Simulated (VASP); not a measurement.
# ZrTiN2 (P4/mmm) in VASP: notebook

The runs below take ZrTiN2 through single point, with LDA, PBEsol, BLYP+D3(BJ).

All numbers are computed with VASP 6.6.1; they aren't measurements. Logs are shortened: lines on timing, memory, paths and dates and some standing lists are left out, and cuts for length are marked.

### Step 1. Starting point

Symmetry: P4/mmm, No. 123, tetragonal system. Conventional cell: a = 3.106 Å, b = 3.106 Å, c = 4.343 Å, α = 90.00°, β = 90.00°, γ = 90.00°. Zr (site symmetry 4/mmm) has 6 N at 2.17 to 2.20 Å as nearest neighbours. Around Ti (site symmetry 4/mmm) lie 6 N at 2.17 to 2.20 Å. Around N (site symmetry 4/mmm) lie 2 Zr at 2.17 Å and 4 Ti at 2.20 Å. N (site symmetry 4/mmm) has 2 Ti at 2.17 Å and 4 Zr at 2.20 Å as nearest neighbours.

The cell comes from a database or a generator and needn't be the stable form of this composition.

### Step 2. Single point, LDA

INCAR reads:

```
  ALGO = Normal
  EDIFF = 1E-6
  ENCUT = 520
  ISIF = 2
  ISMEAR = 1
  LASPH = T
  LCHARG = F
  LREAL = F
  LWAVE = F
  NBANDS = 25
  NELM = 100
  PREC = Accurate
  SIGMA = 0.1
```

KPOINTS reads:

```
k-points
0
Gamma
  8 8 5
```

POSCAR reads:

```
ZrTiN2
1.0
    3.1061540133      0.0000000000      0.0000000000
    0.0000000000      3.1061540133      0.0000000000
    0.0000000000      0.0000000000      4.3427027277
Zr Ti N
1 1 2
Direct
    0.0000000000      0.0000000000      0.0000000000
    0.5000000000      0.5000000000      0.5000000000
    0.0000000000      0.0000000000      0.5000000000
    0.5000000000      0.5000000000      0.0000000000
```

Potentials or basis: VASP PAW LDA potentials, release 64 (Zr_sv, Ti_sv, N).

Started as:

```sh
> cat potpaw_LDA.64/Zr_sv/POTCAR potpaw_LDA.64/Ti_sv/POTCAR potpaw_LDA.64/N/POTCAR > POTCAR
> mpirun -np 1 vasp_std > vasp.out
```

OUTCAR:

```text
EDIFF = 1E-6
   ENCUT = 520
   ISIF = 2
   ISMEAR = 1
   LASPH = T
   LREAL = F
   NELM = 100
   PREC = Accurate

 ion  position               nearest neighbor table
   1  0.000  0.000  0.000-   3 2.17   3 2.17   4 2.20   4 2.20   4 2.20   4 2.20   2 3.09   2 3.09
                             2 3.09   2 3.09   2 3.09   2 3.09   2 3.09   2 3.09
   2  0.500  0.500  0.500-   4 2.17   4 2.17   3 2.20   3 2.20   3 2.20   3 2.20   1 3.09   1 3.09
                             1 3.09   1 3.09   1 3.09   1 3.09   1 3.09   1 3.09
   3  0.000  0.000  0.500-   1 2.17   1 2.17   2 2.20   2 2.20   2 2.20   2 2.20
   4  0.500  0.500  0.000-   2 2.17   2 2.17   1 2.20   1 2.20   1 2.20   1 2.20

  LATTYP: Found a simple tetragonal cell.
 ALAT       =     3.1061540133
 C/A-ratio  =     1.3980963948

  Lattice vectors:

 A1 = (   3.1061540133,   0.0000000000,   0.0000000000)
 A2 = (   0.0000000000,   3.1061540133,   0.0000000000)
 A3 = (   0.0000000000,   0.0000000000,   4.3427027277)

Analysis of symmetry for initial positions (statically):
=====================================================================
 Subroutine PRICEL returns:
 Original cell was already a primitive cell.

 Routine SETGRP: Setting up the symmetry group for a
 simple tetragonal supercell.

 Subroutine GETGRP returns: Found 16 space group operations
 (whereof 16 operations were pure point group operations)
 out of a pool of 16 trial point group operations.

The static configuration has the point symmetry D_4h.

Analysis of symmetry for dynamics (positions and initial velocities):
=====================================================================
 Subroutine PRICEL returns:
 Original cell was already a primitive cell.

 Routine SETGRP: Setting up the symmetry group for a
 simple tetragonal supercell.

 Subroutine GETGRP returns: Found 16 space group operations
 (whereof 16 operations were pure point group operations)
 out of a pool of 16 trial point group operations.

The dynamic configuration has the point symmetry D_4h.

 Subroutine INISYM returns: Found 16 space group operations
 (whereof 16 operations are pure point group operations),
 and found     1 'primitive' translations

----------------------------------------------------------------------------------------

                                     Primitive cell

  volume of cell :      41.8992

  direct lattice vectors                    reciprocal lattice vectors
     3.106154013  0.000000000  0.000000000     0.321941538  0.000000000  0.000000000
     0.000000000  3.106154013  0.000000000     0.000000000  0.321941538  0.000000000
     0.000000000  0.000000000  4.342702728     0.000000000  0.000000000  0.230271345

  length of vectors
     3.106154013  3.106154013  4.342702728     0.321941538  0.321941538  0.230271345

  position of ions in fractional coordinates (direct lattice)
     0.000000000  0.000000000  0.000000000
     0.500000000  0.500000000  0.500000000
     0.000000000  0.000000000  0.500000000
     0.500000000  0.500000000  0.000000000

  ion indices of the primitive-cell ions
   primitive index   ion index
                 1           1
                 2           2
                 3           3
                 4           4

----------------------------------------------------------------------------------------

 KPOINTS: k-points

Automatic generation of k-mesh.
 Grid dimensions read from file:
 generate k-points for:    8    8    5

 Generating k-lattice:

  Cartesian coordinates                     Fractional coordinates (reciprocal lattice)
     0.040242692  0.000000000  0.000000000     0.125000000  0.000000000  0.000000000
     0.000000000  0.040242692  0.000000000     0.000000000  0.125000000  0.000000000
     0.000000000  0.000000000  0.046054269     0.000000000  0.000000000  0.200000000

  Length of vectors
     0.040242692  0.040242692  0.046054269

  Shift w.r.t. Gamma in fractional coordinates (k-lattice)
     0.000000000  0.000000000  0.000000000

 Subroutine IBZKPT returns following result:
 ===========================================

 Found     45 irreducible k-points:

 Following reciprocal coordinates:
            Coordinates               Weight
  0.000000  0.000000  0.000000      1.000000
  0.125000  0.000000  0.000000      4.000000
  0.250000  0.000000  0.000000      4.000000
  0.375000  0.000000  0.000000      4.000000
  0.500000  0.000000  0.000000      2.000000
  0.125000  0.125000  0.000000      4.000000
[... 16 lines left out ...]
  0.375000  0.125000  0.200000     16.000000
  0.500000  0.125000  0.200000      8.000000
 [... further k-points ...]
   k-points           NKPTS =     45   k-points in BZ     NKDIM =     45   number of bands    NBANDS=     25
   number of dos      NEDOS =    301   number of ions     NIONS =      4
   total plane-waves  NPLWV =  18432
   dimension x,y,z NGX =    24 NGY =   24 NGZ =   32
   dimension x,y,z NGXF=    48 NGYF=   48 NGZF=   64
   ions per type =               1   1   2
   NGX,Y,Z   is equivalent  to a cutoff of  12.85, 12.85, 12.25 a.u.
   NGXF,Y,Z  is equivalent  to a cutoff of  25.69, 25.69, 24.50 a.u.
 SYSTEM =  unknown system
   PREC   = accura    normal or accurate (medium, high low for compatibility)
   ISTART =      0    job   : 0-new  1-cont  2-samecut
   ICHARG =      2    charge: 1-file 2-atom 10-const
   ISPIN  =      1    spin polarized calculation?
   LNONCOLLINEAR =      F non collinear calculations
   LSORBIT =      F    spin-orbit coupling
   LASPH  =      T    aspherical Exc in radial PAW
   ENCUT  =  520.0 eV  38.22 Ry    6.18 a.u.   5.78  5.78  8.07*2*pi/ulx,y,z
   NELM   =    100;   NELMIN=  2; NELMDL= -5     # of ELM steps
   EDIFF  = 0.1E-05   stopping-criterion for ELM
   LREAL  =      F    real-space projection
   EDIFFG = 0.1E-04   stopping-criterion for IOM
   NSW    =      0    number of steps for IOM
   IBRION =     -1    ionic relax: 0-MD 1-quasi-New 2-CG
   NFREE  =      0    steps in history (QN), initial steepest desc. (CG)
   ISIF   =      2    stress and relaxation
   ISYM   =      2    0-nonsym 1-usesym 2-fastsym
   POTIM  = 0.5000    time-step for ionic-motion
   TEBEG  =    0.0;   TEEND  =   0.0 temperature during run
   PSTRESS=    0.0 pullay stress
   NELECT =      34.0000    total number of electrons
   NUPDOWN=      -1.0000    fix difference up-down
   EMIN   =  10.00;   EMAX   =-10.00  energy-range for DOS
   EFERMI =   0.00;   METHOD = LEGACY
   ISMEAR =     1;   SIGMA  =   0.10  broadening in eV -4-tet -1-fermi 0-gaus
   EFERMI_NEDOS =   21; number of points for ismear=-14 and -15
   IALGO  =     38    algorithm
   IMIX   =      4    mixing-type and parameters
     AMIX     =   0.40;   BMIX     =  1.00
     AMIX_MAG =   1.60;   BMIX_MAG =  1.00
  volume/ion in A,a.u.               =      10.47        70.69
  Fermi-wavevector in a.u.,A,eV,Ry     =   1.526977  2.885568 31.724136  2.331658
  Thomas-Fermi vector in A             =   2.634936
   LORBIT       =      0    0 simple, 1 ext, 2 COOP (PROOUT), +10 PAW based schemes
   GGA     = CA    functional components
   LHFCALC =     F    Hartree Fock is set to
   AEXX    =    0.0000 exact exchange contribution
   IVDW    =     0    specifies the selected vdW correction
   LEPSILON=     F    determine dielectric tensor
   LRPA    =     F    only Hartree local field effects (RPA)
 non-spin polarized calculation
 Methfessel and Paxton  Order N= 1 SIGMA  =   0.10
  energy-cutoff  :      520.00
  volume of cell :       41.90
 maximum number of plane-waves:      1160
 NGX is ok and might be reduce to    24
   NGX = 11   NGY = 11   NGZ = 17

 number of electron      34.0000007 magnetization

 Free energy of the ion-electron system (eV)
  ---------------------------------------------------
  ext. energy  EPLUGINS =         0.00000000
  ---------------------------------------------------
  free energy    TOTEN  =       -43.72678329 eV

  energy without entropy =      -43.72911278  energy(sigma->0) =      -43.72755979

 E-fermi :  11.8767     XC(G=0): -13.1936

 val. band max:       11.7879082376   @ k =   0.2500   0.1250   0.2000
 cond. band min:      11.9013393409   @ k =   0.1250   0.0000   0.0000
 fundamental gap:      0.1134311033
 Fermi energy:        11.8766815275

 k-point     1 :       0.0000    0.0000    0.0000
  band No.  band energies     occupation
      1     -45.3067      2.00000
      2     -36.9478      2.00000
      3     -22.0312      2.00000
      4     -21.8693      2.00000
      5     -21.8693      2.00000
      6     -15.3897      2.00000
[... 17 lines left out ...]
     24      15.5696      0.00000
     25      15.5696      0.00000

 k-point     2 :       0.1250    0.0000    0.0000
  band No.  band energies     occupation
      1     -45.3034      2.00000
      2     -36.9355      2.00000
      3     -22.0256      2.00000
      4     -21.9067      2.00000
      5     -21.8642      2.00000
      6     -15.3801      2.00000
[... 17 lines left out ...]
     24      15.4358      0.00000
     25      16.0437      0.00000

 k-point     3 :       0.2500    0.0000    0.0000
  band No.  band energies     occupation
      1     -45.2953      2.00000
      2     -36.9058      2.00000
      3     -22.0119      2.00000
      4     -21.9960      2.00000
      5     -21.8519      2.00000
      6     -15.5087      2.00000
[... 17 lines left out ...]
     24      15.0609      0.00000
     25      17.6169      0.00000

 k-point     4 :       0.3750    0.0000    0.0000
  band No.  band energies     occupation
      1     -45.2872      2.00000
      2     -36.8759      2.00000
      3     -22.0838      2.00000
      4     -21.9983      2.00000
      5     -21.8395      2.00000
      6     -15.8608      2.00000
[... 17 lines left out ...]
     24      16.1575      0.00000
     25      17.4593      0.00000
[... 477 lines left out ...]
 k-point    22 :       0.2500    0.1250    0.2000
  band No.  band energies     occupation
      1     -45.2918      2.00000
      2     -36.8935      2.00000
      3     -22.0138      2.00000
      4     -21.9910      2.00000
      5     -21.8877      2.00000
      6     -15.4712      2.00000
[... 17 lines left out ...]
     24      15.4680      0.00000
     25      17.1970      0.00000

 k-point    23 :       0.3750    0.1250    0.2000
  band No.  band energies     occupation
      1     -45.2838      2.00000
      2     -36.8634      2.00000
      3     -22.0810      2.00000
      4     -22.0033      2.00000
      5     -21.8745      2.00000
      6     -15.8050      2.00000
[... 17 lines left out ...]
     24      15.9508      0.00000
     25      18.4862      0.00000

 k-point    24 :       0.5000    0.1250    0.2000
  band No.  band energies     occupation
      1     -45.2805      2.00000
      2     -36.8508      2.00000
      3     -22.1173      2.00000
      4     -21.9996      2.00000
      5     -21.8690      2.00000
      6     -15.9380      2.00000
[... 17 lines left out ...]
     24      16.2998      0.00000
     25      18.6239      0.00000

 [... further k-points ...]
[... 5 lines left out ...]
  --------------------------------------------------------------------------------------
  -------------------------------------------------------------------------------------
  Total        0.2322662      0.2322662      0.2079756      0.0000000      0.0000000      0.0000000
  in kB        8.8815855      8.8815855      7.9527421      0.0000000      0.0000000      0.0000000
  external PRESSURE =       8.5719710 kB  Pullay stress =       0.0000000 kB

 VOLUME and BASIS-vectors are now :
 -----------------------------------------------------------------------------
  energy-cutoff  :      520.00
  volume of cell :       41.90
      direct lattice vectors                 reciprocal lattice vectors
     3.106154013  0.000000000  0.000000000     0.321941538  0.000000000  0.000000000
     0.000000000  3.106154013  0.000000000     0.000000000  0.321941538  0.000000000
     0.000000000  0.000000000  4.342702728     0.000000000  0.000000000  0.230271345

 POSITION                                       TOTAL-FORCE (eV/Angst)
 -----------------------------------------------------------------------------------
      0.00000      0.00000      0.00000         0.000000      0.000000      0.000000
      1.55308      1.55308      2.17135         0.000000      0.000000      0.000000
      0.00000      0.00000      2.17135         0.000000      0.000000      0.000000
      1.55308      1.55308      0.00000         0.000000      0.000000      0.000000
 -----------------------------------------------------------------------------------
    total drift:                                0.000000     -0.000000     -0.000000

  FREE ENERGIE OF THE ION-ELECTRON SYSTEM (eV)
  ---------------------------------------------------
  free  energy   TOTEN  =       -43.7267832919 eV

  energy  without entropy=      -43.7291127850  energy(sigma->0) =      -43.72755979
```

Run time: 15 s. Hardware: 1 thread of Intel Xeon 6975P-C (Granite Rapids), shared host; peak memory 0.16 GiB.

Results:

- Free energy: -43.7268 eV
- Pressure: 0.9 GPa
- Band gap on the k mesh: none (metal or under the smearing width)

Levels at points of the mesh, in eV from the Fermi level:
| k point | band 14 | band 15 | band 16 | band 17 | band 18 | band 19 | band 20 | band 21 |
| --- | --- | --- | --- | --- | --- | --- | --- | --- |
| (0.00, 0.00, 0.00) | -3.20 | -2.44 | -2.44 | -2.30 | -0.65 | -0.65 | -0.51 | 0.62 |
| (0.50, 0.00, 0.00) | -5.54 | -4.99 | -4.10 | 0.56 | 1.10 | 1.40 | 2.37 | 2.40 |
| (0.50, 0.50, 0.00) | -3.39 | -3.39 | -3.03 | -3.03 | -2.56 | 1.56 | 1.99 | 2.16 |

### Step 3. Single point, PBEsol

This run uses another cell than the first one, of 10.69 Å³/atom, 1.021 times its volume.

INCAR reads:

```
ALGO = Normal ; EDIFF = 1E-6
ENCUT = 520 ; GGA = PS
ISIF = 2 ; ISMEAR = 1
LASPH = True ; LCHARG = False
LREAL = False ; LWAVE = False
NBANDS = 25 ; NELM = 80
PREC = Accurate ; SIGMA = 0.1
```

KPOINTS is that of step 2.

POSCAR reads:

```
ZrTiN2
1.0
    3.1276199177      0.0000000000      0.0000000000
    0.0000000000      3.1276199177      0.0000000000
    0.0000000000      0.0000000000      4.3718784616
Zr Ti N
1 1 2
Direct
    0.0000000000      0.0000000000      0.0000000000
    0.5000000000      0.5000000000      0.5000000000
    0.0000000000      0.0000000000      0.5000000000
    0.5000000000      0.5000000000      0.0000000000
```

Potentials or basis: VASP PAW PBE potentials, release 64 (Zr_sv, Ti_sv, N).

Started as:

```sh
> cat potpaw_PBE.64/Zr_sv/POTCAR potpaw_PBE.64/Ti_sv/POTCAR potpaw_PBE.64/N/POTCAR > POTCAR
> mpirun -np 1 vasp_std > vasp.out
```

Run time: 18 s. Hardware: 1 thread of Intel Xeon 6975P-C (Granite Rapids), shared host; peak memory 0.18 GiB.

Results (log left out):

| Property | Result |
| --- | --- |
| Free energy | -41.9964 eV |
| Pressure | 0.4 GPa |
| Band gap on the k mesh | none (metal or under the smearing width) |

Stress tensor (GPa, compression positive):
```
0.47 0.00 0.00
0.00 0.47 0.00
0.00 0.00 0.34
```

Levels at points of the mesh, in eV from the Fermi level:
| k point | band 14 | band 15 | band 16 | band 17 | band 18 | band 19 | band 20 | band 21 |
| --- | --- | --- | --- | --- | --- | --- | --- | --- |
| (0.00, 0.00, 0.00) | -3.21 | -2.42 | -2.42 | -2.29 | -0.62 | -0.62 | -0.48 | 0.62 |
| (0.50, 0.00, 0.00) | -5.50 | -4.91 | -4.10 | 0.55 | 1.07 | 1.37 | 2.28 | 2.36 |
| (0.50, 0.50, 0.00) | -3.32 | -3.32 | -3.05 | -3.05 | -2.59 | 1.53 | 1.94 | 2.09 |

Caveat: the PAW data sets were made with another functional, which shifts forces and pressure a little.

### Step 4. Single point, BLYP+D3(BJ)

This run uses another cell than the first one, of 10.72 Å³/atom, 1.024 times its volume.

INCAR reads:

```
SYSTEM = ZrTiN2
PREC     = Accurate       ! precision mode
ENCUT    = 520            ! plane-wave cutoff, eV
EDIFF    = 1E-6           ! SCF threshold, eV
ISMEAR   = 1              ! smearing method
SIGMA    = 0.1            ! smearing width, eV
LREAL    = .FALSE.        ! projectors in reciprocal space
LASPH    = .TRUE.         ! aspherical terms in the spheres
NELM     = 80             ! most SCF steps
ALGO     = Normal         ! electronic algorithm
ISIF     = 2              ! what is computed and relaxed
LWAVE    = .FALSE.        ! write WAVECAR
LCHARG   = .FALSE.        ! write CHGCAR
GGA      = B5             ! functional
ALDAX    = 1.0          
AGGAX    = 1.0          
AGGAC    = 1.0          
ALDAC    = 0.0          
IVDW     = 12             ! dispersion correction
VDW_S6   = 1.0          
VDW_S8   = 2.6996       
VDW_A1   = 0.4298       
VDW_A2   = 4.2359       
NBANDS   = 25             ! bands
```

KPOINTS reads:

```
Automatic mesh
0
G
  8 8 5
  0 0 0
```

POSCAR reads:

```
ZrTiN2
1.0
    3.1298706989      0.0000000000      0.0000000000
    0.0000000000      3.1298706989      0.0000000000
    0.0000000000      0.0000000000      4.3779915998
Zr Ti N
1 1 2
Direct
    0.0000000000      0.0000000000      0.0000000000
    0.5000000000      0.5000000000      0.5000000000
    0.0000000000      0.0000000000      0.5000000000
    0.5000000000      0.5000000000      0.0000000000
```

Started as:

```sh
> cat potpaw_PBE.64/Zr_sv/POTCAR potpaw_PBE.64/Ti_sv/POTCAR potpaw_PBE.64/N/POTCAR > POTCAR
> mpirun -np 1 vasp_std > vasp.out
```

It took 28 s on 1 thread of Intel Xeon 6975P-C (Granite Rapids), shared host; peak memory 0.19 GiB.

The run converged. Its results:

```
Free energy                : -40.7036 eV
Pressure                   : 0.7 GPa
Band gap on the k mesh     : none (metal or under the smearing width)
Dispersion energy per atom : -1.021 eV
```

Stress tensor (GPa, compression positive):
```
0.74 0.00 0.00
0.00 0.74 0.00
0.00 0.00 0.61
```

Levels at points of the mesh, in eV from the Fermi level:
```tsv
k point	band 13	band 14	band 15	band 16	band 17	band 18	band 19	band 20	band 21	band 22
(0.00, 0.00, 0.00)	-3.22	-3.21	-2.47	-2.47	-2.35	-0.61	-0.61	-0.48	0.61	0.81
(0.50, 0.00, 0.00)	-5.76	-5.39	-4.88	-4.05	0.50	1.01	1.28	2.23	2.30	2.35
(0.50, 0.50, 0.00)	-3.68	-3.13	-3.13	-3.08	-3.08	-2.64	1.47	1.81	2.01	3.10
```

Caveat: the PAW data sets were made with another functional, which shifts forces and pressure a little; pairwise dispersion overbinds metals, which lowers pressure and volume.

### Step 5. Overview

| level | potentials or basis | cell | gap on the mesh (eV) | pressure (GPa) |
| --- | --- | --- | --- | --- |
| LDA | VASP PAW LDA potentials, release 64 (Zr_sv, Ti_sv, N) | P4/mmm, 10.47 Å³/atom | none | 0.9 |
| PBEsol | VASP PAW PBE potentials, release 64 (Zr_sv, Ti_sv, N) | P4/mmm, 10.69 Å³/atom | none | 0.4 |
| BLYP+D3(BJ) | VASP PAW PBE potentials, release 64 (Zr_sv, Ti_sv, N) | P4/mmm, 10.72 Å³/atom | none | 0.7 |

Alike in all rows: task single point; no spin polarisation; k mesh 8 × 8 × 5; cutoff (eV) 520; smearing methfessel-paxton 0.1 eV.

Caveats: the PAW data sets were made with another functional, which shifts forces and pressure a little (some runs); pairwise dispersion overbinds metals, which lowers pressure and volume (some runs).

Total energies depend on the potentials used, so only differences within one code and one set of settings carry meaning.
